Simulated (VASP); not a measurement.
# YTe (R-3m) in VASP: single point with PBEsol

Aim: the single point of YTe with PBEsol.

Program: VASP 6.6.1. These are calculated values, not measurements. Logs are shortened: lines on timing, memory, paths and dates and some standing lists are left out, and cuts for length are marked.

## 1. The cell of the first run

Symmetry: R-3m, No. 166, trigonal system. Conventional cell: a = 4.267 Å, b = 4.267 Å, c = 10.768 Å, α = 90.00°, β = 90.00°, γ = 120.00°. Y (site symmetry -3m) has 6 Te at 3.05 Å within 4.0 Å. Within 4.0 Å of Te (site symmetry -3m) lie 6 Y at 3.05 Å.

## 2. Single point, PBEsol (equal xy, yz and zx shear strains of +2 %)

The input, INCAR:

```
ALGO     = Normal         # electronic algorithm
EDIFF    = 1E-6           # SCF threshold, eV
ENCUT    = 520            # plane-wave cutoff, eV
GGA      = PS             # functional
ISIF     = 2              # what is computed and relaxed
ISMEAR   = -1             # smearing method
LASPH    = T              # aspherical terms in the spheres
LCHARG   = F              # write CHGCAR
LREAL    = F              # projectors in reciprocal space
LWAVE    = F              # write WAVECAR
NBANDS   = 16             # bands
NELM     = 100            # most SCF steps
PREC     = Accurate       # precision mode
SIGMA    = 0.05           # smearing width, eV
```

The input, KPOINTS:

```
k-points
0
Gamma
  12 12 12
```

The input, POSCAR:

```
YTe
1.0
    0.0609500000      3.0779750000      3.0779750000
    3.0779750000      0.0609500000      3.0779750000
    3.0779750000      3.0779750000      0.0609500000
Y Te
1 1
Direct
    0.0000000000      0.0000000000      0.0000000000
    0.5000000000      0.5000000000      0.5000000000
```

Potentials or basis: VASP PAW PBE potentials, release 64 (Y_sv, Te).

Started as:

```
$ cat potpaw_PBE.64/Y_sv/POTCAR potpaw_PBE.64/Te/POTCAR > POTCAR
$ mpirun -np 1 vasp_std > vasp.out
```

OUTCAR:

```text
EDIFF = 1E-6
   ENCUT = 520
   GGA = PS
   ISIF = 2
   ISMEAR = -1
   LASPH = T
   LREAL = F
   NELM = 100
   PREC = Accurate

 ion  position               nearest neighbor table
   1  0.000  0.000  0.000-   2 3.05   2 3.05   2 3.05   2 3.05   2 3.05   2 3.05
   2  0.500  0.500  0.500-   1 3.05   1 3.05   1 3.05   1 3.05   1 3.05   1 3.05

  LATTYP: Found a trigonal (rhomboedric) cell.
 ALAT       =     4.3533406832
 COS(alpha) =     0.5197000882

  Lattice vectors:

 A1 = (   0.0609500000,   3.0779750000,   3.0779750000)
 A2 = (   3.0779750000,   0.0609500000,   3.0779750000)
 A3 = (   3.0779750000,   3.0779750000,   0.0609500000)

Analysis of symmetry for initial positions (statically):
=====================================================================
 Subroutine PRICEL returns:
 Original cell was already a primitive cell.

 Routine SETGRP: Setting up the symmetry group for a
 trigonal (rhombohedral) supercell.

 Subroutine GETGRP returns: Found 12 space group operations
 (whereof 12 operations were pure point group operations)
 out of a pool of 12 trial point group operations.

The static configuration has the point symmetry D_3d.

Analysis of symmetry for dynamics (positions and initial velocities):
=====================================================================
 Subroutine PRICEL returns:
 Original cell was already a primitive cell.

 Routine SETGRP: Setting up the symmetry group for a
 trigonal (rhombohedral) supercell.

 Subroutine GETGRP returns: Found 12 space group operations
 (whereof 12 operations were pure point group operations)
 out of a pool of 12 trial point group operations.

The dynamic configuration has the point symmetry D_3d.

 Subroutine INISYM returns: Found 12 space group operations
 (whereof 12 operations are pure point group operations),
 and found     1 'primitive' translations

----------------------------------------------------------------------------------------

                                     Primitive cell

  volume of cell :      56.5890

  direct lattice vectors                    reciprocal lattice vectors
     0.060950000  3.077975000  3.077975000    -0.167350937  0.164101404  0.164101404
     3.077975000  0.060950000  3.077975000     0.164101404 -0.167350937  0.164101404
     3.077975000  3.077975000  0.060950000     0.164101404  0.164101404 -0.167350937

  length of vectors
     4.353340683  4.353340683  4.353340683     0.286120391  0.286120391  0.286120391

  position of ions in fractional coordinates (direct lattice)
     0.000000000  0.000000000  0.000000000
     0.500000000  0.500000000  0.500000000

  ion indices of the primitive-cell ions
   primitive index   ion index
                 1           1
                 2           2

----------------------------------------------------------------------------------------

 KPOINTS: k-points

Automatic generation of k-mesh.
 Grid dimensions read from file:
 generate k-points for:   12   12   12

 Generating k-lattice:

  Cartesian coordinates                     Fractional coordinates (reciprocal lattice)
    -0.013945911  0.013675117  0.013675117     0.083333333  0.000000000  0.000000000
     0.013675117 -0.013945911  0.013675117     0.000000000  0.083333333  0.000000000
     0.013675117  0.013675117 -0.013945911     0.000000000  0.000000000  0.083333333

  Length of vectors
     0.023843366  0.023843366  0.023843366

  Shift w.r.t. Gamma in fractional coordinates (k-lattice)
     0.000000000  0.000000000  0.000000000

 Subroutine IBZKPT returns following result:
 ===========================================

 Found    189 irreducible k-points:

 Following reciprocal coordinates:
            Coordinates               Weight
  0.000000  0.000000  0.000000      1.000000
  0.083333  0.000000  0.000000      6.000000
  0.166667  0.000000  0.000000      6.000000
  0.250000  0.000000 -0.000000      6.000000
  0.333333  0.000000  0.000000      6.000000
  0.416667 -0.000000 -0.000000      6.000000
[... 16 lines left out ...]
  0.500000  0.166667  0.000000     12.000000
 -0.416667  0.166667  0.000000     12.000000
 [... further k-points ...]
   k-points           NKPTS =    189   k-points in BZ     NKDIM =    189   number of bands    NBANDS=     16
   number of dos      NEDOS =    301   number of ions     NIONS =      2
   total plane-waves  NPLWV =  32768
   dimension x,y,z NGX =    32 NGY =   32 NGZ =   32
   dimension x,y,z NGXF=    64 NGYF=   64 NGZF=   64
   ions per type =               1   1
   NGX,Y,Z   is equivalent  to a cutoff of  12.22, 12.22, 12.22 a.u.
   NGXF,Y,Z  is equivalent  to a cutoff of  24.44, 24.44, 24.44 a.u.
 SYSTEM =  unknown system
   PREC   = accura    normal or accurate (medium, high low for compatibility)
   ISTART =      0    job   : 0-new  1-cont  2-samecut
   ICHARG =      2    charge: 1-file 2-atom 10-const
   ISPIN  =      1    spin polarized calculation?
   LNONCOLLINEAR =      F non collinear calculations
   LSORBIT =      F    spin-orbit coupling
   LASPH  =      T    aspherical Exc in radial PAW
   ENCUT  =  520.0 eV  38.22 Ry    6.18 a.u.   8.09  8.09  8.09*2*pi/ulx,y,z
   NELM   =    100;   NELMIN=  2; NELMDL= -5     # of ELM steps
   EDIFF  = 0.1E-05   stopping-criterion for ELM
   LREAL  =      F    real-space projection
   EDIFFG = 0.1E-04   stopping-criterion for IOM
   NSW    =      0    number of steps for IOM
   IBRION =     -1    ionic relax: 0-MD 1-quasi-New 2-CG
   NFREE  =      0    steps in history (QN), initial steepest desc. (CG)
   ISIF   =      2    stress and relaxation
   ISYM   =      2    0-nonsym 1-usesym 2-fastsym
   POTIM  = 0.5000    time-step for ionic-motion
   TEBEG  =    0.0;   TEEND  =   0.0 temperature during run
   PSTRESS=    0.0 pullay stress
   NELECT =      17.0000    total number of electrons
   NUPDOWN=      -1.0000    fix difference up-down
   EMIN   =  10.00;   EMAX   =-10.00  energy-range for DOS
   EFERMI =   0.00;   METHOD = LEGACY
   ISMEAR =    -1;   SIGMA  =   0.05  broadening in eV -4-tet -1-fermi 0-gaus
   EFERMI_NEDOS =   21; number of points for ismear=-14 and -15
   IALGO  =     38    algorithm
   IMIX   =      4    mixing-type and parameters
     AMIX     =   0.40;   BMIX     =  1.00
     AMIX_MAG =   1.60;   BMIX_MAG =  1.00
  volume/ion in A,a.u.               =      28.29       190.94
  Fermi-wavevector in a.u.,A,eV,Ry     =   1.096429  2.071951 16.356337  1.202157
  Thomas-Fermi vector in A             =   2.232771
   LORBIT       =      0    0 simple, 1 ext, 2 COOP (PROOUT), +10 PAW based schemes
   GGA     = PS    functional components
   LHFCALC =     F    Hartree Fock is set to
   AEXX    =    0.0000 exact exchange contribution
   IVDW    =     0    specifies the selected vdW correction
   LEPSILON=     F    determine dielectric tensor
   LRPA    =     F    only Hartree local field effects (RPA)
 non-spin polarized calculation
  energy-cutoff  :      520.00
  volume of cell :       56.59
 maximum number of plane-waves:      1542
   NGX = 17   NGY = 17   NGZ = 17

 number of electron      17.0000000 magnetization

 Free energy of the ion-electron system (eV)
  ---------------------------------------------------
  ext. energy  EPLUGINS =         0.00000000
  ---------------------------------------------------
  free energy    TOTEN  =       -13.09582979 eV

  energy without entropy =      -13.08841849  energy(sigma->0) =      -13.09212414

 E-fermi :   6.8838     XC(G=0): -10.0431

 val. band max:        6.8682832939   @ k =   0.1667   0.0833   0.0833
 cond. band min:       6.8937691248   @ k =   0.1667   0.1667   0.1667
 fundamental gap:      0.0254858309
 Fermi energy:         6.8837796119

 k-point     1 :       0.0000    0.0000    0.0000
  band No.  band energies     occupation
      1     -36.7988      2.00000
      2     -16.8261      2.00000
      3     -16.8103      2.00000
      4     -16.8103      2.00000
      5      -6.3792      2.00000
      6       4.5785      2.00000
[... 8 lines left out ...]
     15      12.0938      0.00000
     16      17.1245      0.00000

 k-point     2 :       0.0833    0.0000    0.0000
  band No.  band energies     occupation
      1     -36.7983      2.00000
      2     -16.8282      2.00000
      3     -16.8187      2.00000
      4     -16.8109      2.00000
      5      -6.3146      2.00000
      6       4.1930      2.00000
[... 8 lines left out ...]
     15      12.3488      0.00000
     16      16.0130      0.00000

 k-point     3 :       0.1667    0.0000    0.0000
  band No.  band energies     occupation
      1     -36.7970      2.00000
      2     -16.8503      2.00000
      3     -16.8249      2.00000
      4     -16.8126      2.00000
      5      -6.1311      2.00000
      6       3.1866      2.00000
[... 8 lines left out ...]
     15      12.9232      0.00000
     16      14.8870      0.00000

 k-point     4 :       0.2500    0.0000   -0.0000
  band No.  band energies     occupation
      1     -36.7952      2.00000
      2     -16.8869      2.00000
      3     -16.8265      2.00000
      4     -16.8148      2.00000
      5      -5.8603      2.00000
      6       2.1694      2.00000
[... 8 lines left out ...]
     15      13.0877      0.00000
     16      14.1505      0.00000
[... 324 lines left out ...]
 k-point    22 :       0.4167    0.1667   -0.0000
  band No.  band energies     occupation
      1     -36.7920      2.00000
      2     -16.9232      2.00000
      3     -16.8403      2.00000
      4     -16.8326      2.00000
      5      -5.4632      2.00000
      6       1.2643      2.00000
[... 8 lines left out ...]
     15      12.4266      0.00000
     16      13.3764      0.00000

 k-point    23 :       0.5000    0.1667    0.0000
  band No.  band energies     occupation
      1     -36.7910      2.00000
      2     -16.9395      2.00000
      3     -16.8421      2.00000
      4     -16.8348      2.00000
      5      -5.2997      2.00000
      6       0.9530      2.00000
[... 8 lines left out ...]
     15      12.5214      0.00000
     16      13.3383      0.00000

 k-point    24 :      -0.4167    0.1667    0.0000
  band No.  band energies     occupation
      1     -36.7909      2.00000
      2     -16.9419      2.00000
      3     -16.8467      2.00000
      4     -16.8312      2.00000
      5      -5.2597      2.00000
      6       0.8681      2.00000
[... 8 lines left out ...]
     15      12.9824      0.00000
     16      13.3321      0.00000

 [... further k-points ...]
[... 5 lines left out ...]
  --------------------------------------------------------------------------------------
  -------------------------------------------------------------------------------------
  Total       -0.1390544     -0.1390544     -0.1390544     -0.0647336     -0.0647336     -0.0647336
  in kB       -3.9369838     -3.9369838     -3.9369838     -1.8327732     -1.8327732     -1.8327732
  external PRESSURE =      -3.9369838 kB  Pullay stress =       0.0000000 kB

 VOLUME and BASIS-vectors are now :
 -----------------------------------------------------------------------------
  energy-cutoff  :      520.00
  volume of cell :       56.59
      direct lattice vectors                 reciprocal lattice vectors
     0.060950000  3.077975000  3.077975000    -0.167350937  0.164101404  0.164101404
     3.077975000  0.060950000  3.077975000     0.164101404 -0.167350937  0.164101404
     3.077975000  3.077975000  0.060950000     0.164101404  0.164101404 -0.167350937

 POSITION                                       TOTAL-FORCE (eV/Angst)
 -----------------------------------------------------------------------------------
      0.00000      0.00000      0.00000         0.000000     -0.000000      0.000000
      3.10845      3.10845      3.10845        -0.000000      0.000000     -0.000000
 -----------------------------------------------------------------------------------
    total drift:                                0.000000     -0.000000     -0.000000

  FREE ENERGIE OF THE ION-ELECTRON SYSTEM (eV)
  ---------------------------------------------------
  free  energy   TOTEN  =       -13.0958297853 eV

  energy  without entropy=      -13.0884184912  energy(sigma->0) =      -13.09212414
```

Run time: 43 s. Hardware: 1 thread of Intel Xeon 6975P-C (Granite Rapids), shared host; peak memory 0.33 GiB.

What came out:

```
Free energy            : -13.0958 eV
Pressure               : -0.4 GPa
Band gap on the k mesh : zero (an odd number of electrons rules out a gap without spin polarisation)
```

Stress tensor (GPa, compression positive):
```
-0.39 -0.18 -0.18
-0.18 -0.39 -0.18
-0.18 -0.18 -0.39
```

Levels at points of the mesh, in eV from the Fermi level:
| k point | band 5 | band 6 | band 7 | band 8 | band 9 | band 10 | band 11 | band 12 |
| --- | --- | --- | --- | --- | --- | --- | --- | --- |
| (0.00, 0.00, 0.00) | -13.26 | -2.31 | -2.12 | -2.12 | -0.45 | -0.20 | -0.20 | 0.34 |
| (0.50, 0.00, 0.00) | -12.10 | -6.36 | -4.27 | -4.12 | 1.51 | 1.61 | 1.91 | 2.03 |
| (0.50, 0.50, 0.00) | -12.42 | -5.14 | -3.41 | -3.24 | -1.95 | 1.26 | 1.43 | 2.57 |
| (0.50, 0.50, 0.50) | -12.16 | -6.39 | -4.03 | -4.03 | 1.67 | 1.71 | 1.71 | 1.83 |

Caveat: the cell differs from its parent crystal (equal xy, yz and zx shear strains of +2 %); the PAW data sets were made with another functional, which shifts forces and pressure a little; spin-orbit coupling is left out, which moves the levels of the heavy elements.
